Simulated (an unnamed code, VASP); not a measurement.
# Cross-check of HfS2 between VASP and the unnamed code, part 2 of 2

Wanted: the spread between two codes on one cell, functional and k mesh. Of the first pair: The structure shown is the start of the unnamed-code relaxation below; VASP solves that cell, so the two are compared at the walk's first step.

VASP 6.6.1 and the unnamed code.

So far. Step 3 (VASP: single point, PBEsol, start cell, pair 1): The run ends at a pressure of 1.10 GPa, with forces up to 0.14 eV/Å.

## 6. VASP: single point, PBEsol, cell relaxed in part, pair 2

Level of this step: PBEsol; plane waves and PAW (Hf_pv, S) (VASP).

The same cell, functional and mesh now go to VASP, with its own data sets.

INCAR reads:

```
SYSTEM = HfS2
PREC = Accurate
ENCUT = 500
EDIFF = 1E-06
NELM = 120
ISMEAR = 0
SIGMA = 0.01
LREAL = .FALSE.
ALGO = Normal
GGA = PS
NBANDS = 17
LASPH = .TRUE.
LORBIT = 11
LWAVE = .FALSE.
LCHARG = .FALSE.
ISIF = 2
GGA_COMPAT = .FALSE.
EFERMI = MIDGAP
KPAR = 2
```

POSCAR reads:

```
HfS2
1.0
    3.5881271686      0.0000000000      0.0000000000
   -1.7940635843      3.1074092800      0.0000000000
    0.0000000000      0.0000000000      5.8740300097
Hf S
1 2
Direct
    0.0000000000      0.0000000000      0.0000000000
    0.6666666667      0.3333333333      0.7530635703
    0.3333333333      0.6666666667      0.2469364297
```

KPOINTS reads:

```
Automatic mesh
0
Gamma
9 9 4
0 0 0
```

The projector-augmented-wave data sets are Hf_pv and S (PBE family, release 64).

On the command line:

```bash
$ mpirun -np 2 vasp_std
```

Numbers of over 12 decimals in the logs are rounded to 6 here.

The program printed:

```text
[banner, memory and clock lines left out]
running    2 mpi-ranks, on    1 nodes
[...]
[... a notice as in an earlier step ...]

 LDA part: xc-table for (Slater+PW92), standard interpolation
 POSCAR, INCAR and KPOINTS ok, starting setup
[...]
entering main loop
       N       E                     dE             d eps       ncg     rms          rms(c)
DAV:   1     0.880999442836E+02    0.88100E+02   -0.10644E+04  1470   0.111E+03
DAV:   2    -0.205811393628E+02   -0.10868E+03   -0.10600E+03  1950   0.237E+02
DAV:   3    -0.256219289439E+02   -0.50408E+01   -0.50269E+01  1941   0.451E+01
DAV:   4    -0.256804414363E+02   -0.58512E-01   -0.58485E-01  1985   0.567E+00
[...]
DAV:  12    -0.240644164157E+02    0.23915E-04   -0.81220E-05  1737   0.496E-02    0.260E-02
DAV:  13    -0.240644180851E+02   -0.16694E-05   -0.63401E-06  2014   0.154E-02    0.470E-03
DAV:  14    -0.240644181787E+02   -0.93610E-07   -0.26668E-07  1004   0.320E-03
   1 F= -.24064418E+02 E0= -.24064418E+02  d E =0.000000E+00
```

Parts of OUTCAR (step 6):

```text
  Total       -0.0964414     -0.0964414     -0.0630237      0.0000000      0.0000000      0.0000000
  in kB       -2.3592366     -2.3592366     -1.5417433      0.0000000      0.0000000      0.0000000
  external PRESSURE =      -2.0867389 kB  Pullay stress =       0.0000000 kB

 POSITION                                       TOTAL-FORCE (eV/Angst)
 -----------------------------------------------------------------------------------
      0.00000      0.00000      0.00000         0.000000      0.000000      0.000000
      1.79406      1.03580      4.42352         0.000000     -0.000000      0.053890
     -0.00000      2.07161      1.45051        -0.000000      0.000000     -0.053890
 -----------------------------------------------------------------------------------
    total drift:                                0.000000     -0.000000     -0.000000

  FREE ENERGIE OF THE ION-ELECTRON SYSTEM (eV)
  ---------------------------------------------------
  free  energy   TOTEN  =       -24.0644181787 eV

  energy  without entropy=      -24.0644181787  energy(sigma->0) =      -24.06441818

[... 1 part as in an earlier step ...]

[... 2 further parts left out ...]
[key lines of the parts left out:]
E-fermi :   3.8779
```

The run ends at a pressure of -0.21 GPa, with forces up to 0.054 eV/Å.

## 7. Side by side

What differs besides the data sets and the points named for the pairs above, as far as they apply: the data sets hold 38 valence electrons in the unnamed code (on its PAW soft_1 files) and 22 in VASP; the cutoff is 420 eV in the unnamed code and 500 eV in VASP; the unnamed code's pressure holds a Pulay correction, VASP's none. Total energies have different zeros and are not compared.

Both answers:

```
              quantity  unnamed  VASP  difference
        pressure (GPa)    0.26  -0.21       +0.47
gap on the k mesh (eV)   0.901  0.926      -0.025
```

Forces (eV/Å; atoms numbered as in POSCAR):

```
atom      unnamed x, y, z          VASP x, y, z
 Hf1  0.000, 0.000, 0.000   0.000, 0.000, 0.000
  S2  0.000, 0.000, 0.000   0.000, 0.000, 0.054
  S3  0.000, 0.000, 0.000  0.000, 0.000, -0.054
```

The forces differ by 25 meV/Å r.m.s., where the r.m.s. force is 0.000 eV/Å in the unnamed code and 0.025 eV/Å in VASP: the atoms lie near their places of rest in the unnamed code, so a percentage would say little (all taken over all components). A gap on the mesh is an upper bound, since the band edges may lie between its points; neither run holds spin-orbit coupling, which can move the band edges of a compound of Hf.

## 8. The unnamed code: relaxation, PBEsol

The two programs are compared at the cell with which this relaxation starts, whose forces are those of its first step. The cell compared in this pair holds 67.49 Å³, against 65.49 Å³ for the pair before.

The structure compared here is the start of the unnamed-code relaxation; VASP solves that cell, so the two are compared at the walk's first step.

input.yaml reads:

```yaml
crystal:
  lattice:
    - [3.6110289294, 0.0, 0.0]
    - [-1.8055144647, 3.1272427867, 0.0]
    - [0.0, 0.0, 5.9764004613]
  atoms:
    - { symbol: Hf, position: [0.0, 0.0, 0.0] }
    - { symbol: S, position: [0.6666666667, 0.3333333333, 0.7563176825] }
    - { symbol: S, position: [0.3333333333, 0.6666666667, 0.2436823175] }
kpoints:
  mp_grid: { grid: [9, 9, 4] }
hamiltonian:
  xc: pbesol
  pseudopotentials: { kind: paw, paw: { folder: soft_1 }, xc_functional: pbe }
scf:
  occupations: { method: fixed }
output:
  forces: true
  stress: true
  eigenvalues: true
relax:
  adjacent_minimum: "off"
  f_tol: 0.001
  max_steps: 60
  cell: { stress_tol: 0.01, fix: [volume] }
```

On the command line:

```bash
$ dft run input.yaml --threads 4 --pin off --max-ram 15360MiB --backend cpu --events-out ev --progress --plain --runs-dir out
```

The program printed:

```text
[...]
Crystal: 3 atoms, lattice volume = 67.489 Å³
Basis set: ecut = 420 eV, 1303 PW (Γ), exchange–correlation on 50×50×80 points (8 copies of the dense FFT grid, shifted against one another)
Bands: 23, of which v1, the nominal top of the filled ones, is band 19 counted from 1 (18 counted from 0)
Symmetry: 12 space group operations
[...]
k-points: 43 of 324
[...]
--- Relaxed structure (4 steps of the walk, 4 accepted, 1 SCFs on fresh bases) ---
[...]
cell:  # Å, volume = 67.4889 Å³
    - [3.597153, 0, 1.785718255627529e-18]
    - [-1.798577, 3.115226, -8.928591278137613e-19]
    - [2.9554366955433897e-18, 0, 6.022597]
  atoms:
    - { symbol: Hf, position: [0, 0, 0.0] }
    - { symbol: S, position: [0.666667, 0.333333, 0.759576] }
    - { symbol: S, position: [0.333333, 0.666667, 0.240424] }
[key lines of the parts left out:]
SCF converged after 8 iterations
Free energy (F): -17373.347287 eV
Fermi energy:    8.212438 eV
P = ⅓ Tr σ = -0.1971 GPa (-1.971 kbar)
```

Elapsed: 7.4 s, on 4 threads of Arm Neoverse V1, shared host; peak memory 0.4 GiB.

## 9. VASP: single point, PBEsol, start cell, pair 3

The same cell, functional and mesh now go to VASP, with its own data sets.

INCAR: that of step 6 with these lines changed.

```diff
@@ -2,3 +2,3 @@
 PREC = Accurate
-ENCUT = 500
+ENCUT = 400
 EDIFF = 1E-06
```

POSCAR reads:

```
HfS2
1.0
    3.6110290000      0.0000000000      0.0000000000
   -1.8055140000      3.1272430000      0.0000000000
    0.0000000000      0.0000000000      5.9764000000
Hf S
1 2
Direct
    0.0000000000      0.0000000000      0.0000000000
    0.6666664288      0.3333332267      0.7563176829
    0.3333332943      0.6666667733      0.2436823171
```

KPOINTS is that of step 6.

On the command line:

```bash
$ mpirun -np 2 vasp_std
```

The program printed:

```text
[... set-up lines as in an earlier step ...]
 entering main loop
       N       E                     dE             d eps       ncg     rms          rms(c)
DAV:   1     0.786609319693E+02    0.78661E+02   -0.97097E+03  1470   0.939E+02
DAV:   2    -0.212111486691E+02   -0.99872E+02   -0.97479E+02  1971   0.217E+02
DAV:   3    -0.256696941480E+02   -0.44585E+01   -0.44469E+01  1954   0.419E+01
DAV:   4    -0.257227414425E+02   -0.53047E-01   -0.53017E-01  2008   0.532E+00
[...]
DAV:  12    -0.240567913789E+02    0.19850E-04   -0.67727E-05  1675   0.448E-02    0.246E-02
DAV:  13    -0.240567934362E+02   -0.20573E-05   -0.65159E-06  2005   0.153E-02    0.739E-03
DAV:  14    -0.240567935623E+02   -0.12614E-06   -0.29145E-07  1066   0.333E-03
   1 F= -.24056794E+02 E0= -.24056794E+02  d E =0.000000E+00
```

OUTCAR, selected parts (step 9):

```text
  Total       -0.8431308     -0.8431309     -0.7214029     -0.0000001      0.0000000      0.0000000
  in kB      -20.0158157    -20.0158177    -17.1260098     -0.0000032      0.0000000      0.0000000
  external PRESSURE =     -19.0525477 kB  Pullay stress =       0.0000000 kB

 POSITION                                       TOTAL-FORCE (eV/Angst)
 -----------------------------------------------------------------------------------
      0.00000      0.00000      0.00000         0.000000      0.000000      0.000000
      1.80551      1.04241      4.52006         0.000000     -0.000000      0.233886
     -0.00000      2.08483      1.45634         0.000000      0.000000     -0.233886
 -----------------------------------------------------------------------------------
    total drift:                                0.000524     -0.000000     -0.000000

  FREE ENERGIE OF THE ION-ELECTRON SYSTEM (eV)
  ---------------------------------------------------
  free  energy   TOTEN  =       -24.0567935623 eV

  energy  without entropy=      -24.0567935623  energy(sigma->0) =      -24.05679356

[... 1 part as in an earlier step ...]

[... 2 further parts left out ...]
[key lines of the parts left out:]
E-fermi :   3.5922
```

The run ends at a pressure of -1.91 GPa, with forces up to 0.23 eV/Å.

## 10. Side by side

What differs besides the data sets and the points named for the pairs above, as far as they apply: the data sets hold 38 valence electrons in the unnamed code (on its PAW soft_1 files) and 22 in VASP. Total energies have different zeros and are not compared.

Forces (eV/Å; atoms numbered as in POSCAR):

```
atom       unnamed x, y, z          VASP x, y, z
 Hf1   0.000, 0.000, 0.000   0.000, 0.000, 0.000
  S2   0.000, 0.000, 0.181   0.000, 0.000, 0.234
  S3  0.000, 0.000, -0.181  0.000, 0.000, -0.234
```

The forces differ by 25 meV/Å r.m.s., which is 22.4 % of the r.m.s. force of 0.110 eV/Å (both taken over all components).

## 11. What came out

| Quantity | Value |
| --- | --- |
| r.m.s. force difference (single point, PBEsol, start cell, pair 1) | 24 meV/Å |
| r.m.s. force difference (single point, PBEsol, cell relaxed in part, pair 2) | 25 meV/Å |
| r.m.s. force difference (single point, PBEsol, start cell, pair 3) | 25 meV/Å |

In words: The r.m.s. force difference is 25 meV/Å (single point, PBEsol, cell relaxed in part, pair 2), beyond the 12 meV/Å picked in this series as the mark of a large difference. The data sets hold unlike numbers of valence electrons (38 in the unnamed code and 22 in VASP), so part of the differences may come from the potentials. What causes the difference of the single point, PBEsol, start cell, pair 1 pair stays open here. What causes the difference of the single point, PBEsol, cell relaxed in part, pair 2 pair stays open here. What causes the difference of the single point, PBEsol, start cell, pair 3 pair stays open here. 1 further pair of this series is not shown here. Such differences can come from data sets, numerical settings and the points named under the comparisons, not from the functional's error against experiment.

[Lines on the potential files, build, host, timing and source positions are cut from VASP's logs without a mark.]

[Logs are printed without paths, hosts, clocks, repeated set-up lines and the standing remarks that a program may print on its own settings, such as how far it seeks lower states.]

[Hosts, paths, dates, database ids (printed as entryN), source tags and the programs' standing remarks are cut or masked in the printed files.]

[VASP runs that did not converge can be left out without a line of their own.]
